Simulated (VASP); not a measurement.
# TePdSe in VASP: single point with PBE

Aim: the single point of TePdSe with PBE.

Everything below comes from runs of VASP 6.6.1. Logs are shortened: lines on timing, memory, paths and dates and some standing lists are left out, and cuts for length are marked.

## 1. The cell of the first run

The cell holds a slab with vacuum, 3 atoms: a = 4.121 Å, b = 3.948 Å, c = 28.726 Å, α = 90.00°, β = 90.00°, γ = 121.47°.

## 2. Single point, PBE (uniaxial strain)

INCAR reads:

```
SYSTEM = TePdSe
PREC = Accurate
ENCUT = 520
EDIFF = 1E-7
ISMEAR = 0
SIGMA = 0.01
LREAL = .False.
LASPH = .True.
NELM = 100
ALGO = Normal
ISIF = 2
LWAVE = .False.
LCHARG = .False.
LDIPOL = .True.
IDIPOL = 3
DIPOL = 0.5 0.5 0.323
GGA = PE
NBANDS = 18
```

KPOINTS reads:

```
regular mesh
0
Gamma
  8 8 1
  0 0 0
```

POSCAR reads:

```
TePdSe
1.0
    4.1213977101      0.0000000000      0.0000000000
   -2.0606988550      3.3672029396      0.0000000000
    0.0000000000      0.0000000000     28.7260928171
Te Pd Se
1 1 1
Direct
    0.6666666667      0.3333333333      0.2756033509
    0.3333333333      0.6666666667      0.3247260738
    0.0000000000      0.0000000000      0.3689861790
```

Potentials or basis: VASP PAW PBE potentials, release 64 (Te, Pd, Se).

Started as:

```console
$ cat potpaw_PBE.64/Te/POTCAR potpaw_PBE.64/Pd/POTCAR potpaw_PBE.64/Se/POTCAR > POTCAR
$ mpirun -np 1 vasp_std > vasp.out
```

OUTCAR:

```text
SYSTEM = TePdSe
   PREC = Accurate
   ENCUT = 520
   EDIFF = 1E-7
   ISMEAR = 0
   LREAL = .False.
   LASPH = .True.
   NELM = 100
   ISIF = 2
   GGA = PE

 ion  position               nearest neighbor table
   1  0.667  0.333  0.276-   2 2.65   2 2.74   2 2.74
   2  0.333  0.667  0.325-   3 2.58   1 2.65   3 2.67   3 2.67   1 2.74   1 2.74
   3  0.000  0.000  0.369-   2 2.58   2 2.67   2 2.67

  Warning from LATTYP: Monoclinic adjustment (A1->A3, A2->A1, A3->A2)!
  LATTYP: Found a base centered orthorhombic cell.
 ALAT       =     4.1213977101
 B/A-ratio  =     1.6340101958
 C/A-ratio  =     6.9699880569

  Lattice vectors:

 A1 = (   2.0606988550,  -3.3672029396,   0.0000000000)
 A2 = (   2.0606988551,   3.3672029396,   0.0000000000)
 A3 = (   0.0000000000,   0.0000000000,  28.7260928171)

Analysis of symmetry for initial positions (statically):
=====================================================================
 Subroutine PRICEL returns:
 Original cell was already a primitive cell.

 Routine SETGRP: Setting up the symmetry group for a
 base centered orthorhombic supercell.

 Subroutine GETGRP returns: Found  2 space group operations
 (whereof  2 operations were pure point group operations)
 out of a pool of  8 trial point group operations.

The static configuration has the point symmetry C_1h.

Analysis of symmetry for dynamics (positions and initial velocities):
=====================================================================
 Subroutine PRICEL returns:
 Original cell was already a primitive cell.

 Routine SETGRP: Setting up the symmetry group for a
 base centered orthorhombic supercell.

 Subroutine GETGRP returns: Found  2 space group operations
 (whereof  2 operations were pure point group operations)
 out of a pool of  8 trial point group operations.

The dynamic configuration has the point symmetry C_1h.

 Subroutine INISYM returns: Found  2 space group operations
 (whereof  2 operations are pure point group operations),
 and found     1 'primitive' translations

----------------------------------------------------------------------------------------

                                     Primitive cell

  volume of cell :     398.6487

  direct lattice vectors                    reciprocal lattice vectors
     4.121397710  0.000000000  0.000000000     0.242636132  0.148491198  0.000000000
    -2.060698855  3.367202940  0.000000000     0.000000000  0.296982397  0.000000000
     0.000000000  0.000000000 28.726092817     0.000000000  0.000000000  0.034811556

  length of vectors
     4.121397710  3.947725346 28.726092817     0.284467799  0.296982397  0.034811556

  position of ions in fractional coordinates (direct lattice)
     0.666666667  0.333333333  0.275603351
     0.333333333  0.666666667  0.324726074
     0.000000000  0.000000000  0.368986179

  ion indices of the primitive-cell ions
   primitive index   ion index
                 1           1
                 2           2
                 3           3

----------------------------------------------------------------------------------------

 KPOINTS: regular mesh

Automatic generation of k-mesh.
 Grid dimensions read from file:
 generate k-points for:    8    8    1

 Generating k-lattice:

  Cartesian coordinates                     Fractional coordinates (reciprocal lattice)
     0.030329517  0.018561400  0.000000000     0.125000000 -0.000000000  0.000000000
     0.000000000  0.037122800  0.000000000     0.000000000  0.125000000  0.000000000
     0.000000000  0.000000000  0.034811556     0.000000000  0.000000000  1.000000000

  Length of vectors
     0.035558475  0.037122800  0.034811556

  Shift w.r.t. Gamma in fractional coordinates (k-lattice)
     0.000000000  0.000000000  0.000000000

 Subroutine IBZKPT returns following result:
 ===========================================

 Found     21 irreducible k-points:

 Following reciprocal coordinates:
            Coordinates               Weight
  0.000000  0.000000  0.000000      1.000000
  0.125000  0.000000  0.000000      4.000000
  0.250000  0.000000  0.000000      4.000000
  0.375000 -0.000000  0.000000      4.000000
  0.500000  0.000000  0.000000      2.000000
  0.000000  0.125000  0.000000      2.000000
[... 13 lines left out ...]
  0.250000  0.375000  0.000000      2.000000
  0.000000  0.500000  0.000000      1.000000
   k-points           NKPTS =     21   k-points in BZ     NKDIM =     21   number of bands    NBANDS=     18
   number of dos      NEDOS =    301   number of ions     NIONS =      3
   total plane-waves  NPLWV = 207360
   dimension x,y,z NGX =    32 NGY =   30 NGZ =  216
   dimension x,y,z NGXF=    64 NGYF=   60 NGZF=  432
   ions per type =               1   1   1
   NGX,Y,Z   is equivalent  to a cutoff of  12.91, 12.63, 12.50 a.u.
   NGXF,Y,Z  is equivalent  to a cutoff of  25.82, 25.27, 25.00 a.u.
 SYSTEM =  TePdSe
   PREC   = accura    normal or accurate (medium, high low for compatibility)
   ISTART =      0    job   : 0-new  1-cont  2-samecut
   ICHARG =      2    charge: 1-file 2-atom 10-const
   ISPIN  =      1    spin polarized calculation?
   LNONCOLLINEAR =      F non collinear calculations
   LSORBIT =      F    spin-orbit coupling
   LASPH  =      T    aspherical Exc in radial PAW
   ENCUT  =  520.0 eV  38.22 Ry    6.18 a.u.   7.66  7.34 53.41*2*pi/ulx,y,z
   NELM   =    100;   NELMIN=  2; NELMDL= -5     # of ELM steps
   EDIFF  = 0.1E-06   stopping-criterion for ELM
   LREAL  =      F    real-space projection
   EDIFFG = 0.1E-05   stopping-criterion for IOM
   NSW    =      0    number of steps for IOM
   IBRION =     -1    ionic relax: 0-MD 1-quasi-New 2-CG
   NFREE  =      0    steps in history (QN), initial steepest desc. (CG)
   ISIF   =      2    stress and relaxation
   ISYM   =      2    0-nonsym 1-usesym 2-fastsym
   POTIM  = 0.5000    time-step for ionic-motion
   TEBEG  =    0.0;   TEEND  =   0.0 temperature during run
   PSTRESS=    0.0 pullay stress
   NELECT =      22.0000    total number of electrons
   NUPDOWN=      -1.0000    fix difference up-down
   EMIN   =  10.00;   EMAX   =-10.00  energy-range for DOS
   EFERMI =   0.00;   METHOD = LEGACY
   ISMEAR =     0;   SIGMA  =   0.01  broadening in eV -4-tet -1-fermi 0-gaus
   EFERMI_NEDOS =   21; number of points for ismear=-14 and -15
   IALGO  =     38    algorithm
   IMIX   =      4    mixing-type and parameters
     AMIX     =   0.40;   BMIX     =  1.00
     AMIX_MAG =   1.60;   BMIX_MAG =  1.00
  volume/ion in A,a.u.               =     132.88       896.74
  Fermi-wavevector in a.u.,A,eV,Ry     =   0.623283  1.177835  5.285622  0.388482
  Thomas-Fermi vector in A             =   1.683436
   LORBIT       =      0    0 simple, 1 ext, 2 COOP (PROOUT), +10 PAW based schemes
   GGA     = PE    functional components
   LHFCALC =     F    Hartree Fock is set to
   AEXX    =    0.0000 exact exchange contribution
   IVDW    =     0    specifies the selected vdW correction
   LEPSILON=     F    determine dielectric tensor
   LRPA    =     F    only Hartree local field effects (RPA)
 non-spin polarized calculation
 Gauss-broadening in eV      SIGMA  =   0.01
  energy-cutoff  :      520.00
  volume of cell :      398.65
 maximum number of plane-waves:     10777
   NGX = 15   NGY = 15   NGZ =107

 dipolmoment           0.000000      0.000000     -0.000015 electrons x Angstroem

 number of electron      22.0000001 magnetization

 dipolmoment           0.000000      0.000000      0.060202 electrons x Angstroem

 Free energy of the ion-electron system (eV)
  ---------------------------------------------------
  ext. energy  EPLUGINS =         0.00000000
  ---------------------------------------------------
  free energy    TOTEN  =       -12.44688168 eV

  energy without entropy =      -12.44688168  energy(sigma->0) =      -12.44688168

 E-fermi :  -3.0189     XC(G=0):  -2.2995

 val. band max:       -3.1143071515   @ k =   0.0000   0.0000   0.0000
 cond. band min:      -2.7319280247   @ k =   0.2500   0.0000   0.0000
 fundamental gap:      0.3823791268
 Fermi energy:        -3.0189025623

 k-point     1 :       0.0000    0.0000    0.0000
  band No.  band energies     occupation
      1     -16.1033      2.00000
      2     -14.3227      2.00000
      3      -7.6615      2.00000
      4      -7.6573      2.00000
      5      -7.5802      2.00000
      6      -6.1592      2.00000
[... 10 lines left out ...]
     17       1.9525      0.00000
     18       2.5154      0.00000

 k-point     2 :       0.1250    0.0000    0.0000
  band No.  band energies     occupation
      1     -16.0078      2.00000
      2     -14.2922      2.00000
      3      -7.6980      2.00000
      4      -7.5934      2.00000
      5      -7.4459      2.00000
      6      -6.2604      2.00000
[... 10 lines left out ...]
     17       2.3696      0.00000
     18       2.7309      0.00000

 k-point     3 :       0.2500    0.0000    0.0000
  band No.  band energies     occupation
      1     -15.7674      2.00000
      2     -14.2043      2.00000
      3      -7.7124      2.00000
      4      -7.4415      2.00000
      5      -7.1962      2.00000
      6      -6.6325      2.00000
[... 10 lines left out ...]
     17       2.6280      0.00000
     18       3.2114      0.00000

 k-point     4 :       0.3750   -0.0000    0.0000
  band No.  band energies     occupation
      1     -15.5156      2.00000
      2     -14.0809      2.00000
      3      -7.9828      2.00000
      4      -7.3351      2.00000
      5      -7.1213      2.00000
      6      -6.5685      2.00000
[... 10 lines left out ...]
     17       3.5269      0.00000
     18       3.6386      0.00000

 k-point     5 :       0.5000    0.0000    0.0000
  band No.  band energies     occupation
      1     -15.4102      2.00000
      2     -14.0115      2.00000
      3      -8.2813      2.00000
      4      -7.2929      2.00000
      5      -6.8325      2.00000
      6      -6.5238      2.00000
[... 10 lines left out ...]
     17       3.8071      0.00000
     18       4.2611      0.00000

 k-point     6 :       0.0000    0.1250    0.0000
  band No.  band energies     occupation
      1     -15.9945      2.00000
      2     -14.2859      2.00000
      3      -7.7075      2.00000
      4      -7.5795      2.00000
      5      -7.4271      2.00000
      6      -6.2381      2.00000
[... 10 lines left out ...]
     17       2.3554      0.00000
     18       2.7490      0.00000

 k-point     7 :       0.1250    0.1250    0.0000
  band No.  band energies     occupation
      1     -15.8164      2.00000
      2     -14.2197      2.00000
      3      -7.7076      2.00000
      4      -7.4602      2.00000
      5      -7.2249      2.00000
      6      -6.4459      2.00000
[... 10 lines left out ...]
     17       2.7337      0.00000
     18       3.0815      0.00000

 k-point     8 :       0.2500    0.1250    0.0000
  band No.  band energies     occupation
      1     -15.5698      2.00000
      2     -14.1025      2.00000
      3      -7.7246      2.00000
      4      -7.3844      2.00000
      5      -7.1519      2.00000
      6      -6.6199      2.00000
[... 10 lines left out ...]
     17       3.2394      0.00000
     18       3.7136      0.00000
[... 166 lines left out ...]
     17       4.4523      0.00000
     18       4.8122      0.00000

 k-point    17 :       0.5000    0.2500    0.0000
  band No.  band energies     occupation
      1     -15.4367      2.00000
      2     -13.9827      2.00000
      3      -7.6831      2.00000
      4      -7.4065      2.00000
      5      -7.0699      2.00000
      6      -6.6683      2.00000
[... 10 lines left out ...]
     17       4.0803      0.00000
     18       4.4357      0.00000

 k-point    18 :       0.0000    0.3750    0.0000
  band No.  band energies     occupation
      1     -15.4512      2.00000
      2     -13.9960      2.00000
      3      -7.9268      2.00000
      4      -7.2867      2.00000
      5      -7.2298      2.00000
      6      -6.5080      2.00000
[... 10 lines left out ...]
     17       3.6230      0.00000
     18       3.7519      0.00000

 k-point    19 :       0.1250    0.3750    0.0000
  band No.  band energies     occupation
      1     -15.3592      2.00000
      2     -13.9017      2.00000
      3      -8.0968      2.00000
      4      -7.3556      2.00000
      5      -6.9037      2.00000
      6      -6.4721      2.00000
[... 10 lines left out ...]
     17       3.9075      0.00000
     18       4.3367      0.00000

 k-point    20 :       0.2500    0.3750    0.0000
  band No.  band energies     occupation
      1     -15.3230      2.00000
      2     -13.8466      2.00000
      3      -7.8849      2.00000
      4      -7.4301      2.00000
      5      -6.9716      2.00000
      6      -6.6237      2.00000
[... 10 lines left out ...]
     17       4.2599      0.00000
     18       4.7403      0.00000

 k-point    21 :       0.0000    0.5000    0.0000
  band No.  band energies     occupation
      1     -15.3429      2.00000
      2     -13.8887      2.00000
      3      -8.3031      2.00000
      4      -7.2781      2.00000
      5      -6.8033      2.00000
      6      -6.5429      2.00000
[... 10 lines left out ...]
     17       3.9933      0.00000
     18       4.4637      0.00000

------------------------ aborting loop because EDIFF is reached ----------------------------------------

 vacuum level on the upper side and lower side of the slab       (xc-potential included)         0.375        -0.395

  FORCE on cell =-STRESS in cart. coord.  units (eV):
  Direction    XX          YY          ZZ          XY          YZ          ZX
  --------------------------------------------------------------------------------------
  -------------------------------------------------------------------------------------
  Total       -3.6411568     -1.4005387     -1.3017692     -0.0000000     -0.5701380     -0.0000000
  in kB      -14.6338832     -5.6287934     -5.2318368     -0.0000000     -2.2913964     -0.0000000
  external PRESSURE =      -8.4981711 kB  Pullay stress =       0.0000000 kB

 VOLUME and BASIS-vectors are now :
 -----------------------------------------------------------------------------
  energy-cutoff  :      520.00
  volume of cell :      398.65
      direct lattice vectors                 reciprocal lattice vectors
     4.121397710  0.000000000  0.000000000     0.242636132  0.148491198  0.000000000
    -2.060698855  3.367202940  0.000000000     0.000000000  0.296982397  0.000000000
     0.000000000  0.000000000 28.726092817     0.000000000  0.000000000  0.034811556

 POSITION                                       TOTAL-FORCE (eV/Angst)
 -----------------------------------------------------------------------------------
      2.06070      1.12240      7.91701         0.000000      0.272190      0.530729
     -0.00000      2.24480      9.32811        -0.000000     -0.125726     -0.102901
      0.00000      0.00000     10.59953        -0.000000     -0.146464     -0.427828
 -----------------------------------------------------------------------------------
    total drift:                               -0.000010     -0.000105      0.000471

  FREE ENERGIE OF THE ION-ELECTRON SYSTEM (eV)
  ---------------------------------------------------
  free  energy   TOTEN  =       -12.4468816831 eV

  energy  without entropy=      -12.4468816831  energy(sigma->0) =      -12.44688168

 vacuum level on the upper side and lower side of the slab         2.364         1.579
```

Wall time 5.2 min (1 thread of Intel Xeon 6975P-C (Granite Rapids), shared host); peak memory 0.61 GiB.

What came out:

| Item | Value |
| --- | --- |
| Free energy | -12.4469 eV |
| Largest force | 0.596 eV/Å |
| Band gap on the k mesh | 0.38 eV, indirect (least direct gap 0.66 eV) |

Forces on the atoms (eV/Å):
```
Te   0.000  0.272  0.531
Pd   0.000 -0.126 -0.103
Se   0.000 -0.146 -0.428
```

Levels at points of the mesh, in eV from the valence-band top:
```
           k point  band 8  band 9  band 10  band 11  band 12  band 13  band 14  band 15
(0.00, 0.00, 0.00)   -1.63   -0.58    -0.23     0.00     1.60     1.76     3.90     4.75
(0.50, 0.00, 0.00)   -2.68   -2.31    -1.73    -1.36     1.03     1.64     4.28     5.56
(0.00, 0.50, 0.00)   -2.71   -2.16    -2.16    -1.26     1.15     1.34     3.98     5.27
```

Caveat: the cell differs from its parent crystal (uniaxial strain); spin-orbit coupling is left out, which moves the levels of the heavy elements.
